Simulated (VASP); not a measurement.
# SrSi2Pd2 (I4/mmm) in VASP: single point with r2SCAN

Aim: the single point of SrSi2Pd2 with r2SCAN.

Program: VASP 6.6.1. These are calculated values, not measurements. Logs are shortened: lines on timing, memory, paths and dates and some standing lists are left out, and cuts for length are marked.

**1. The cell of the first run**

Symmetry: I4/mmm, No. 139, tetragonal system. Conventional cell: a = 4.360 Å, b = 4.360 Å, c = 9.990 Å, α = 90.00°, β = 90.00°, γ = 90.00°. Si (site symmetry 4mm) has 1 Si at 2.50 Å and 4 Pd at 2.51 Å and 4 Sr at 3.33 Å within 3.4 Å. Sr (site symmetry 4/mmm) has 8 Pd at 3.32 Å and 10 Si at 3.33 to 3.75 Å and 4 Sr at 4.36 Å within 4.4 Å. Pd (site symmetry -4m2) has 4 Si at 2.51 Å and 4 Pd at 3.08 Å and 4 Sr at 3.32 Å within 3.4 Å.

**2. Single point, r2SCAN**

Input file POSCAR:

```
SrSi2Pd2
1.0
    0.0000000000      4.3598150000      0.0000000000
    4.3598150000      0.0000000000      0.0000000000
    2.1799070000      2.1799070000     -4.9950730000
Si Sr Pd
2 1 2
Direct
    0.3750000000      0.3750000000      0.2500000000
    0.6250000000      0.6250000000      0.7500000000
    0.0000000000      0.0000000000      0.0000000000
    0.7500000000      0.2500000000      0.5000000000
    0.2500000000      0.7500000000      0.5000000000
```

Input file INCAR.step1:

```
SYSTEM = SrSi2Pd2
ALGO = Normal
EDIFF = 1E-4
ENCUT = 520
GGA = PE
ISMEAR = -1
LASPH = .True.
LCHARG = .False.
LREAL = .False.
LWAVE = .True.
NBANDS = 27
NELM = 80
PREC = Accurate
SIGMA = 0.1483
```

Input file INCAR.step2:

```
SYSTEM = SrSi2Pd2
ALGO = Normal
EDIFF = 1E-6
ENCUT = 520
ISIF = 2
ISMEAR = -1
ISTART = 1
LASPH = .True.
LCHARG = .False.
LMIXTAU = .True.
LREAL = .False.
LWAVE = .False.
METAGGA = R2SCAN
NBANDS = 27
NELM = 80
PREC = Accurate
SIGMA = 0.1483
```

Input file KPOINTS:

```
k-points
0
Gamma
  9 9 9
  0 0 0
```

Potentials or basis: VASP PAW PBE potentials, release 64 (Si, Sr_sv, Pd).

On the command line:

```console
$ cat potpaw_PBE.64/Si/POTCAR potpaw_PBE.64/Sr_sv/POTCAR potpaw_PBE.64/Pd/POTCAR > POTCAR
$ cp INCAR.step1 INCAR
$ mpirun -np 1 vasp_std > vasp.out
$ cp INCAR.step2 INCAR
$ mpirun -np 1 vasp_std > vasp.out
```

OUTCAR:

```text
SYSTEM = SrSi2Pd2
   EDIFF = 1E-6
   ENCUT = 520
   ISIF = 2
   ISMEAR = -1
   ISTART = 1
   LASPH = .True.
   LREAL = .False.
   METAGGA = R2SCAN
   NELM = 80
   PREC = Accurate

 ion  position               nearest neighbor table
   1  0.375  0.375  0.250-   2 2.50   5 2.51   4 2.51   5 2.51   4 2.51   3 3.33   3 3.33   3 3.33
                             3 3.33   3 3.75
   2  0.625  0.625  0.750-   1 2.50   4 2.51   5 2.51   4 2.51   5 2.51   3 3.33   3 3.33   3 3.33
                             3 3.33   3 3.75
   3  0.000  0.000  0.000-   4 3.32   5 3.32   4 3.32   5 3.32   4 3.32   5 3.32   4 3.32   5 3.32
                             1 3.33   2 3.33   1 3.33   2 3.33   1 3.33   2 3.33   2 3.33   1 3.33
   4  0.750  0.250  0.500-   1 2.51   2 2.51   1 2.51   2 2.51   5 3.08   5 3.08   5 3.08   5 3.08
                             3 3.32   3 3.32   3 3.32   3 3.32
   5  0.250  0.750  0.500-   1 2.51   2 2.51   1 2.51   2 2.51   4 3.08   4 3.08   4 3.08   4 3.08
                             3 3.32   3 3.32   3 3.32   3 3.32

  LATTYP: Found a body centered tetragonal cell.
 ALAT       =     4.3598150000
 C/A-ratio  =     2.2914151174

  Lattice vectors:

 A1 = (  -2.1799070000,   2.1799080000,   4.9950730000)
 A2 = (   2.1799080000,  -2.1799070000,   4.9950730000)
 A3 = (   2.1799070000,   2.1799070000,  -4.9950730000)

Analysis of symmetry for initial positions (statically):
=====================================================================
 Subroutine PRICEL returns:
 Original cell was already a primitive cell.

 Routine SETGRP: Setting up the symmetry group for a
 body centered tetragonal supercell.

 Subroutine GETGRP returns: Found 16 space group operations
 (whereof 16 operations were pure point group operations)
 out of a pool of 16 trial point group operations.

The static configuration has the point symmetry D_4h.

Analysis of symmetry for dynamics (positions and initial velocities):
=====================================================================
 Subroutine PRICEL returns:
 Original cell was already a primitive cell.

 Routine SETGRP: Setting up the symmetry group for a
 body centered tetragonal supercell.

 Subroutine GETGRP returns: Found 16 space group operations
 (whereof 16 operations were pure point group operations)
 out of a pool of 16 trial point group operations.

The dynamic configuration has the point symmetry D_4h.

 Subroutine INISYM returns: Found 16 space group operations
 (whereof 16 operations are pure point group operations),
 and found     1 'primitive' translations

----------------------------------------------------------------------------------------

                                     Primitive cell

  volume of cell :      94.9463

  direct lattice vectors                    reciprocal lattice vectors
     0.000000000  4.359815000  0.000000000     0.000000000  0.229367531  0.100098614
     4.359815000  0.000000000  0.000000000     0.229367531  0.000000000  0.100098614
     2.179907000  2.179907000 -4.995073000     0.000000000  0.000000000 -0.200197274

  length of vectors
     4.359815000  4.359815000  5.869816295     0.250258260  0.250258260  0.200197274

  position of ions in fractional coordinates (direct lattice)
     0.375000000  0.375000000  0.250000000
     0.625000000  0.625000000  0.750000000
     0.000000000  0.000000000  0.000000000
     0.750000000  0.250000000  0.500000000
     0.250000000  0.750000000  0.500000000

  ion indices of the primitive-cell ions
   primitive index   ion index
                 1           1
                 2           2
                 3           3
                 4           4
                 5           5

----------------------------------------------------------------------------------------

 KPOINTS: k-points

Automatic generation of k-mesh.
 Grid dimensions read from file:
 generate k-points for:    9    9    9

 Generating k-lattice:

  Cartesian coordinates                     Fractional coordinates (reciprocal lattice)
     0.000000000  0.025485281  0.011122068     0.111111111  0.000000000 -0.000000000
     0.025485281  0.000000000  0.011122068     0.000000000  0.111111111 -0.000000000
     0.000000000  0.000000000 -0.022244142     0.000000000  0.000000000  0.111111111

  Length of vectors
     0.027806473  0.027806473  0.022244142

  Shift w.r.t. Gamma in fractional coordinates (k-lattice)
     0.000000000  0.000000000  0.000000000

 Subroutine IBZKPT returns following result:
 ===========================================

 Found     75 irreducible k-points:

 Following reciprocal coordinates:
            Coordinates               Weight
  0.000000  0.000000  0.000000      1.000000
  0.111111  0.000000 -0.000000      8.000000
  0.222222  0.000000 -0.000000      8.000000
  0.333333  0.000000 -0.000000      8.000000
  0.444444  0.000000 -0.000000      8.000000
  0.111111  0.111111 -0.000000      8.000000
[... 16 lines left out ...]
 -0.333333  0.333333  0.000000      4.000000
  0.444444  0.444444 -0.000000      8.000000
 [... further k-points ...]
   k-points           NKPTS =     75   k-points in BZ     NKDIM =     75   number of bands    NBANDS=     27
   number of dos      NEDOS =    301   number of ions     NIONS =      5
   total plane-waves  NPLWV =  49152
   dimension x,y,z NGX =    32 NGY =   32 NGZ =   48
   dimension x,y,z NGXF=    64 NGYF=   64 NGZF=   96
   ions per type =               2   1   2
   NGX,Y,Z   is equivalent  to a cutoff of  12.20, 12.20, 13.59 a.u.
   NGXF,Y,Z  is equivalent  to a cutoff of  24.40, 24.40, 27.19 a.u.
 SYSTEM =  SrSi2Pd2
   PREC   = accura    normal or accurate (medium, high low for compatibility)
   ISTART =      1    job   : 0-new  1-cont  2-samecut
   ICHARG =      0    charge: 1-file 2-atom 10-const
   ISPIN  =      1    spin polarized calculation?
   LNONCOLLINEAR =      F non collinear calculations
   LSORBIT =      F    spin-orbit coupling
   LASPH  =      T    aspherical Exc in radial PAW
   ENCUT  =  520.0 eV  38.22 Ry    6.18 a.u.   8.11  8.11 10.91*2*pi/ulx,y,z
   NELM   =     80;   NELMIN=  2; NELMDL=  0     # of ELM steps
   EDIFF  = 0.1E-05   stopping-criterion for ELM
   LREAL  =      F    real-space projection
   EDIFFG = 0.1E-04   stopping-criterion for IOM
   NSW    =      0    number of steps for IOM
   IBRION =     -1    ionic relax: 0-MD 1-quasi-New 2-CG
   NFREE  =      0    steps in history (QN), initial steepest desc. (CG)
   ISIF   =      2    stress and relaxation
   ISYM   =      2    0-nonsym 1-usesym 2-fastsym
   POTIM  = 0.5000    time-step for ionic-motion
   TEBEG  =    0.0;   TEEND  =   0.0 temperature during run
   PSTRESS=    0.0 pullay stress
   NELECT =      38.0000    total number of electrons
   NUPDOWN=      -1.0000    fix difference up-down
   EMIN   =  10.00;   EMAX   =-10.00  energy-range for DOS
   EFERMI =   0.00;   METHOD = LEGACY
   ISMEAR =    -1;   SIGMA  =   0.15  broadening in eV -4-tet -1-fermi 0-gaus
   EFERMI_NEDOS =   21; number of points for ismear=-14 and -15
   IALGO  =     38    algorithm
   IMIX   =      4    mixing-type and parameters
     AMIX     =   0.40;   BMIX     =  1.00
     AMIX_MAG =   1.60;   BMIX_MAG =  1.00
  volume/ion in A,a.u.               =      18.99       128.15
  Fermi-wavevector in a.u.,A,eV,Ry     =   1.206452  2.279864 19.803639  1.455526
  Thomas-Fermi vector in A             =   2.342119
   LORBIT       =      0    0 simple, 1 ext, 2 COOP (PROOUT), +10 PAW based schemes
   METAGGA = R2SCAN    functional components
   LHFCALC =     F    Hartree Fock is set to
   AEXX    =    0.0000 exact exchange contribution
   IVDW    =     0    specifies the selected vdW correction
   LEPSILON=     F    determine dielectric tensor
   LRPA    =     F    only Hartree local field effects (RPA)
 non-spin polarized calculation
  energy-cutoff  :      520.00
  volume of cell :       94.95
 maximum number of plane-waves:      2576
   NGX = 17   NGY = 17   NGZ = 21

 number of electron      37.9999997 magnetization

 Free energy of the ion-electron system (eV)
  ---------------------------------------------------
  ext. energy  EPLUGINS =         0.00000000
  ---------------------------------------------------
  free energy    TOTEN  =       -82.45977128 eV

  energy without entropy =      -82.26847491  energy(sigma->0) =      -82.36412309

 E-fermi :   6.9136     XC(G=0): -11.5555

 val. band max:        6.9096972362   @ k =  -0.4444   0.3333   0.1111
 cond. band min:       6.9214125491   @ k =  -0.3333   0.1111   0.0000
 fundamental gap:      0.0117153129
 Fermi energy:         6.9135850814

 k-point     1 :       0.0000    0.0000    0.0000
  band No.  band energies     occupation
      1     -29.2088      2.00000
      2     -10.6996      2.00000
      3     -10.6597      2.00000
      4     -10.6597      2.00000
      5      -3.5912      2.00000
      6      -0.7237      2.00000
[... 19 lines left out ...]
     26      12.2545      0.00000
     27      12.7987      0.00000

 k-point     2 :       0.1111    0.0000   -0.0000
  band No.  band energies     occupation
      1     -29.2082      2.00000
      2     -10.6996      2.00000
      3     -10.6773      2.00000
      4     -10.6576      2.00000
      5      -3.4808      2.00000
      6      -0.7378      2.00000
[... 19 lines left out ...]
     26      12.2836      0.00000
     27      12.8688      0.00000

 k-point     3 :       0.2222    0.0000   -0.0000
  band No.  band energies     occupation
      1     -29.2068      2.00000
      2     -10.7220      2.00000
      3     -10.6982      2.00000
      4     -10.6523      2.00000
      5      -3.1786      2.00000
      6      -0.7870      2.00000
[... 594 lines left out ...]
      1     -29.2018      2.00000
      2     -10.7524      2.00000
      3     -10.7308      2.00000
      4     -10.6850      2.00000
      5      -2.5453      2.00000
      6      -0.4330      2.00000
[... 19 lines left out ...]
     26      12.9323      0.00000
     27      13.0419      0.00000

 k-point    24 :       0.4444    0.4444   -0.0000
  band No.  band energies     occupation
      1     -29.1998      2.00000
      2     -10.7638      2.00000
      3     -10.7534      2.00000
      4     -10.6823      2.00000
      5      -2.3338      2.00000
      6      -0.4383      2.00000
[... 19 lines left out ...]
     26      13.3241      0.00000
     27      13.5051      0.00000

 [... further k-points ...]

------------------------ aborting loop because EDIFF is reached ----------------------------------------

  FORCE on cell =-STRESS in cart. coord.  units (eV):
  Direction    XX          YY          ZZ          XY          YZ          ZX
  --------------------------------------------------------------------------------------
  -------------------------------------------------------------------------------------
  Total       -1.8166509     -1.8166509     -1.2669056     -0.0000000     -0.0000001     -0.0000001
  in kB      -30.6551967    -30.6551967    -21.3784833     -0.0000000     -0.0000021     -0.0000021
  external PRESSURE =     -27.5629589 kB  Pullay stress =       0.0000000 kB

 VOLUME and BASIS-vectors are now :
 -----------------------------------------------------------------------------
  energy-cutoff  :      520.00
  volume of cell :       94.95
      direct lattice vectors                 reciprocal lattice vectors
     0.000000000  4.359815000  0.000000000     0.000000000  0.229367531  0.100098614
     4.359815000  0.000000000  0.000000000     0.229367531  0.000000000  0.100098614
     2.179907000  2.179907000 -4.995073000     0.000000000  0.000000000 -0.200197274

 POSITION                                       TOTAL-FORCE (eV/Angst)
 -----------------------------------------------------------------------------------
      2.17991      2.17991     -1.24877        -0.000000     -0.000000     -0.243430
      4.35981      4.35981     -3.74630         0.000000      0.000000      0.243430
      0.00000      0.00000      0.00000        -0.000000      0.000000      0.000000
      2.17991      4.35981     -2.49754        -0.000000     -0.000000      0.000000
      4.35981      2.17991     -2.49754         0.000000      0.000000     -0.000000
 -----------------------------------------------------------------------------------
    total drift:                                0.000000     -0.000000     -0.000000

  FREE ENERGIE OF THE ION-ELECTRON SYSTEM (eV)
  ---------------------------------------------------
  free  energy   TOTEN  =       -82.4597712814 eV

  energy  without entropy=      -82.2684749078  energy(sigma->0) =      -82.36412309
```

Wall time 7 min (1 thread of Intel Xeon Platinum 8259CL at 2.50GHz (Skylake/Cascade Lake), shared host); peak memory 0.36 GiB.

Results:

```yaml
Free_energy: -82.4598 eV
Pressure: -2.8 GPa
Largest_force: 0.243 eV/Å
Band_gap_on_the_k_mesh: zero (bands 19 and 20 overlap by 1.97 eV)
```

Forces on the atoms (eV/Å):
```
Si   0.000  0.000 -0.243
Si   0.000  0.000  0.243
Sr   0.000  0.000  0.000
Pd   0.000  0.000  0.000
Pd   0.000  0.000  0.000
```

Caveat: the PAW data sets were made with another functional, which shifts forces and pressure a little.
